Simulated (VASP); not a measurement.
# CdAg (Pm-3m) in VASP: notebook

Runs on CdAg. Level: PBE. Tasks: single point, relaxation of cell and atoms.

All numbers are computed with VASP 6.6.1; they aren't measurements. Logs are shortened: lines on timing, memory, paths and dates and some standing lists are left out, and cuts for length are marked.

## 1. The crystal as given

The structure is cubic, space group Pm-3m (No. 221). The conventional cell has a = 3.330 Å, b = 3.330 Å, c = 3.330 Å, α = 90.00°, β = 90.00°, γ = 90.00°. Cd (site symmetry m-3m) has 8 Ag at 2.88 Å as nearest neighbours. Ag (site symmetry m-3m) is surrounded by 8 Cd at 2.88 Å.

## 2. Single point, PBE (cell and atoms relaxed tightly for response)

Input file INCAR:

```
  ALGO = Normal
  EDIFF = 1E-6
  ENCUT = 520
  GGA = PE
  ISIF = 2
  ISMEAR = -1
  LASPH = T
  LCHARG = F
  LREAL = F
  LWAVE = F
  NBANDS = 18
  NELM = 100
  PREC = Accurate
  SIGMA = 0.15
```

Input file KPOINTS:

```
k-points
0
Gamma
  12 12 12
```

Input file POSCAR:

```
CdAg
1.0
    3.3876477009      0.0000000000      0.0000000000
    0.0000000000      3.3876477009      0.0000000000
    0.0000000000      0.0000000000      3.3876477009
Cd Ag
1 1
Direct
    0.5000000000      0.5000000000      0.5000000000
    0.0000000000      0.0000000000      0.0000000000
```

Potentials or basis: VASP PAW PBE potentials, release 64 (Cd, Ag).

Launch:

```console
$ cat potpaw_PBE.64/Cd/POTCAR potpaw_PBE.64/Ag/POTCAR > POTCAR
$ mpirun -np 1 vasp_std > vasp.out
```

OUTCAR:

```text
EDIFF = 1E-6
   ENCUT = 520
   GGA = PE
   ISIF = 2
   ISMEAR = -1
   LASPH = T
   LREAL = F
   NELM = 100
   PREC = Accurate

 ion  position               nearest neighbor table
   1  0.500  0.500  0.500-   2 2.93   2 2.93   2 2.93   2 2.93   2 2.93   2 2.93   2 2.93   2 2.93

   2  0.000  0.000  0.000-   1 2.93   1 2.93   1 2.93   1 2.93   1 2.93   1 2.93   1 2.93   1 2.93

  LATTYP: Found a simple cubic cell.
 ALAT       =     3.3876477009

  Lattice vectors:

 A1 = (   3.3876477009,   0.0000000000,   0.0000000000)
 A2 = (   0.0000000000,   3.3876477009,   0.0000000000)
 A3 = (   0.0000000000,   0.0000000000,   3.3876477009)

Analysis of symmetry for initial positions (statically):
=====================================================================
 Subroutine PRICEL returns:
 Original cell was already a primitive cell.

 Routine SETGRP: Setting up the symmetry group for a
 simple cubic supercell.

 Subroutine GETGRP returns: Found 48 space group operations
 (whereof 48 operations were pure point group operations)
 out of a pool of 48 trial point group operations.

The static configuration has the point symmetry O_h .

Analysis of symmetry for dynamics (positions and initial velocities):
=====================================================================
 Subroutine PRICEL returns:
 Original cell was already a primitive cell.

 Routine SETGRP: Setting up the symmetry group for a
 simple cubic supercell.

 Subroutine GETGRP returns: Found 48 space group operations
 (whereof 48 operations were pure point group operations)
 out of a pool of 48 trial point group operations.

The dynamic configuration has the point symmetry O_h .

 Subroutine INISYM returns: Found 48 space group operations
 (whereof 48 operations are pure point group operations),
 and found     1 'primitive' translations

----------------------------------------------------------------------------------------

                                     Primitive cell

  volume of cell :      38.8772

  direct lattice vectors                    reciprocal lattice vectors
     3.387647701  0.000000000  0.000000000     0.295190081  0.000000000  0.000000000
     0.000000000  3.387647701  0.000000000     0.000000000  0.295190081  0.000000000
     0.000000000  0.000000000  3.387647701     0.000000000  0.000000000  0.295190081

  length of vectors
     3.387647701  3.387647701  3.387647701     0.295190081  0.295190081  0.295190081

  position of ions in fractional coordinates (direct lattice)
     0.500000000  0.500000000  0.500000000
     0.000000000  0.000000000  0.000000000

  ion indices of the primitive-cell ions
   primitive index   ion index
                 1           1
                 2           2

----------------------------------------------------------------------------------------

 KPOINTS: k-points

Automatic generation of k-mesh.
 Grid dimensions read from file:
 generate k-points for:   12   12   12

 Generating k-lattice:

  Cartesian coordinates                     Fractional coordinates (reciprocal lattice)
     0.024599173  0.000000000  0.000000000     0.083333333  0.000000000  0.000000000
     0.000000000  0.024599173  0.000000000     0.000000000  0.083333333  0.000000000
     0.000000000  0.000000000  0.024599173     0.000000000  0.000000000  0.083333333

  Length of vectors
     0.024599173  0.024599173  0.024599173

  Shift w.r.t. Gamma in fractional coordinates (k-lattice)
     0.000000000  0.000000000  0.000000000

 Subroutine IBZKPT returns following result:
 ===========================================

 Found     84 irreducible k-points:

 Following reciprocal coordinates:
            Coordinates               Weight
  0.000000  0.000000  0.000000      1.000000
  0.083333  0.000000  0.000000      6.000000
  0.166667  0.000000  0.000000      6.000000
  0.250000  0.000000  0.000000      6.000000
  0.333333  0.000000  0.000000      6.000000
  0.416667  0.000000  0.000000      6.000000
[... 16 lines left out ...]
  0.333333  0.333333  0.000000     12.000000
  0.416667  0.333333  0.000000     24.000000
 [... further k-points ...]
   k-points           NKPTS =     84   k-points in BZ     NKDIM =     84   number of bands    NBANDS=     18
   number of dos      NEDOS =    301   number of ions     NIONS =      2
   total plane-waves  NPLWV =  21952
   dimension x,y,z NGX =    28 NGY =   28 NGZ =   28
   dimension x,y,z NGXF=    56 NGYF=   56 NGZF=   56
   ions per type =               1   1
   NGX,Y,Z   is equivalent  to a cutoff of  13.74, 13.74, 13.74 a.u.
   NGXF,Y,Z  is equivalent  to a cutoff of  27.48, 27.48, 27.48 a.u.
 SYSTEM =  unknown system
   PREC   = accura    normal or accurate (medium, high low for compatibility)
   ISTART =      0    job   : 0-new  1-cont  2-samecut
   ICHARG =      2    charge: 1-file 2-atom 10-const
   ISPIN  =      1    spin polarized calculation?
   LNONCOLLINEAR =      F non collinear calculations
   LSORBIT =      F    spin-orbit coupling
   LASPH  =      T    aspherical Exc in radial PAW
   ENCUT  =  520.0 eV  38.22 Ry    6.18 a.u.   6.30  6.30  6.30*2*pi/ulx,y,z
   NELM   =    100;   NELMIN=  2; NELMDL= -5     # of ELM steps
   EDIFF  = 0.1E-05   stopping-criterion for ELM
[... 8 lines left out ...]
   TEBEG  =    0.0;   TEEND  =   0.0 temperature during run
   PSTRESS=    0.0 pullay stress
   NELECT =      23.0000    total number of electrons
   NUPDOWN=      -1.0000    fix difference up-down
   EMIN   =  10.00;   EMAX   =-10.00  energy-range for DOS
   EFERMI =   0.00;   METHOD = LEGACY
   ISMEAR =    -1;   SIGMA  =   0.15  broadening in eV -4-tet -1-fermi 0-gaus
   EFERMI_NEDOS =   21; number of points for ismear=-14 and -15
   IALGO  =     38    algorithm
   IMIX   =      4    mixing-type and parameters
     AMIX     =   0.40;   BMIX     =  1.00
     AMIX_MAG =   1.60;   BMIX_MAG =  1.00
  volume/ion in A,a.u.               =      19.44       131.18
  Fermi-wavevector in a.u.,A,eV,Ry     =   1.374314  2.597076 25.697842  1.888738
  Thomas-Fermi vector in A             =   2.499751
   LORBIT       =      0    0 simple, 1 ext, 2 COOP (PROOUT), +10 PAW based schemes
   GGA     = PE    functional components
   LHFCALC =     F    Hartree Fock is set to
   AEXX    =    0.0000 exact exchange contribution
   IVDW    =     0    specifies the selected vdW correction
   LEPSILON=     F    determine dielectric tensor
   LRPA    =     F    only Hartree local field effects (RPA)
 non-spin polarized calculation
  energy-cutoff  :      520.00
  volume of cell :       38.88
 maximum number of plane-waves:      1068
 NGX is ok and might be reduce to    28
   NGX = 13   NGY = 13   NGZ = 13

 number of electron      22.9999992 magnetization

 Free energy of the ion-electron system (eV)
  ---------------------------------------------------
  ext. energy  EPLUGINS =         0.00000000
  ---------------------------------------------------
  free energy    TOTEN  =        -3.59886854 eV

  energy without entropy =       -3.55931394  energy(sigma->0) =       -3.57909124

 E-fermi :   5.3286     XC(G=0): -11.5458

 val. band max:        5.2928492158   @ k =   0.4167   0.4167   0.1667
 cond. band min:       5.3839465352   @ k =   0.3333   0.2500   0.0000
 fundamental gap:      0.0910973195
 Fermi energy:         5.3286026150

 k-point     1 :       0.0000    0.0000    0.0000
  band No.  band energies     occupation
      1      -3.9367      2.00000
      2      -3.9367      2.00000
      3      -3.3217      2.00000
      4      -3.3217      2.00000
      5      -3.3217      2.00000
      6      -3.0830      2.00000
[... 10 lines left out ...]
     17      15.7560      0.00000
     18      22.0358      0.00000

 k-point     2 :       0.0833    0.0000    0.0000
  band No.  band energies     occupation
      1      -3.9249      2.00000
      2      -3.9045      2.00000
      3      -3.3299      2.00000
      4      -3.3299      2.00000
      5      -3.3150      2.00000
      6      -2.9796      2.00000
[... 10 lines left out ...]
     17      16.4301      0.00000
     18      21.5643      0.00000

 k-point     3 :       0.1667    0.0000    0.0000
  band No.  band energies     occupation
      1      -3.8921      2.00000
      2      -3.8196      2.00000
      3      -3.3523      2.00000
      4      -3.3523      2.00000
      5      -3.2967      2.00000
      6      -2.6684      2.00000
[... 10 lines left out ...]
     17      18.3306      0.00000
     18      20.6151      0.00000

 k-point     4 :       0.2500    0.0000    0.0000
  band No.  band energies     occupation
      1      -3.8463      2.00000
      2      -3.7083      2.00000
      3      -3.3826      2.00000
      4      -3.3826      2.00000
      5      -3.2713      2.00000
      6      -2.1569      2.00000
[... 10 lines left out ...]
     17      19.6491      0.00000
     18      20.1709      0.00000

 k-point     5 :       0.3333    0.0000    0.0000
  band No.  band energies     occupation
      1      -3.7994      2.00000
      2      -3.6000      2.00000
      3      -3.4128      2.00000
      4      -3.4128      2.00000
      5      -3.2456      2.00000
      6      -1.4821      2.00000
[... 10 lines left out ...]
     17      18.5943      0.00000
     18      18.5943      0.00000

 k-point     6 :       0.4167    0.0000    0.0000
  band No.  band energies     occupation
      1      -3.7641      2.00000
      2      -3.5217      2.00000
      3      -3.4347      2.00000
      4      -3.4347      2.00000
      5      -3.2264      2.00000
      6      -0.7676      2.00000
[... 307 lines left out ...]
 k-point    21 :       0.4167    0.2500    0.0000
  band No.  band energies     occupation
      1      -3.7275      2.00000
      2      -3.7048      2.00000
      3      -3.5072      2.00000
      4      -3.4030      2.00000
      5      -3.2960      2.00000
      6      -0.3781      2.00000
[... 10 lines left out ...]
     17      17.5142      0.00000
     18      17.6577      0.00000

 k-point    22 :       0.5000    0.2500    0.0000
  band No.  band energies     occupation
      1      -3.7452      2.00000
      2      -3.6995      2.00000
      3      -3.5154      2.00000
      4      -3.4132      2.00000
      5      -3.2659      2.00000
      6      -0.2608      2.00000
[... 10 lines left out ...]
     17      16.6450      0.00000
     18      17.2354      0.00000

 k-point    23 :       0.3333    0.3333    0.0000
  band No.  band energies     occupation
      1      -3.7779      2.00000
      2      -3.7103      2.00000
      3      -3.5187      2.00000
      4      -3.4389      2.00000
      5      -3.2525      2.00000
      6      -0.5047      2.00000
[... 10 lines left out ...]
     17      17.9693      0.00000
     18      18.5050      0.00000

 k-point    24 :       0.4167    0.3333    0.0000
  band No.  band energies     occupation
      1      -3.8470      2.00000
      2      -3.7047      2.00000
      3      -3.5428      2.00000
      4      -3.4851      2.00000
      5      -3.1602      2.00000
      6      -0.4075      2.00000
[... 10 lines left out ...]
     17      17.4708      0.00000
     18      17.7165      0.00000

 [... further k-points ...]
[... 5 lines left out ...]
  --------------------------------------------------------------------------------------
  -------------------------------------------------------------------------------------
  Total        0.0698186      0.0698186      0.0698186     -0.0000000      0.0000000      0.0000000
  in kB        2.8773116      2.8773116      2.8773116     -0.0000000      0.0000000      0.0000000
  external PRESSURE =       2.8773116 kB  Pullay stress =       0.0000000 kB

 VOLUME and BASIS-vectors are now :
 -----------------------------------------------------------------------------
  energy-cutoff  :      520.00
  volume of cell :       38.88
      direct lattice vectors                 reciprocal lattice vectors
     3.387647701  0.000000000  0.000000000     0.295190081  0.000000000  0.000000000
     0.000000000  3.387647701  0.000000000     0.000000000  0.295190081  0.000000000
     0.000000000  0.000000000  3.387647701     0.000000000  0.000000000  0.295190081

 POSITION                                       TOTAL-FORCE (eV/Angst)
 -----------------------------------------------------------------------------------
      1.69382      1.69382      1.69382         0.000000      0.000000      0.000000
      0.00000      0.00000      0.00000         0.000000      0.000000      0.000000
 -----------------------------------------------------------------------------------
    total drift:                                0.000000      0.000000      0.000000

  FREE ENERGIE OF THE ION-ELECTRON SYSTEM (eV)
  ---------------------------------------------------
  free  energy   TOTEN  =        -3.5988685435 eV

  energy  without entropy=       -3.5593139417  energy(sigma->0) =       -3.57909124
```

It took 86 s on 1 thread of AMD EPYC, shared host; peak memory 0.17 GiB.

What came out:

- Free energy: -3.5989 eV
- Pressure: 0.3 GPa
- Band gap on the k mesh: none (metal or under the smearing width)

[end of part 1 of 2]
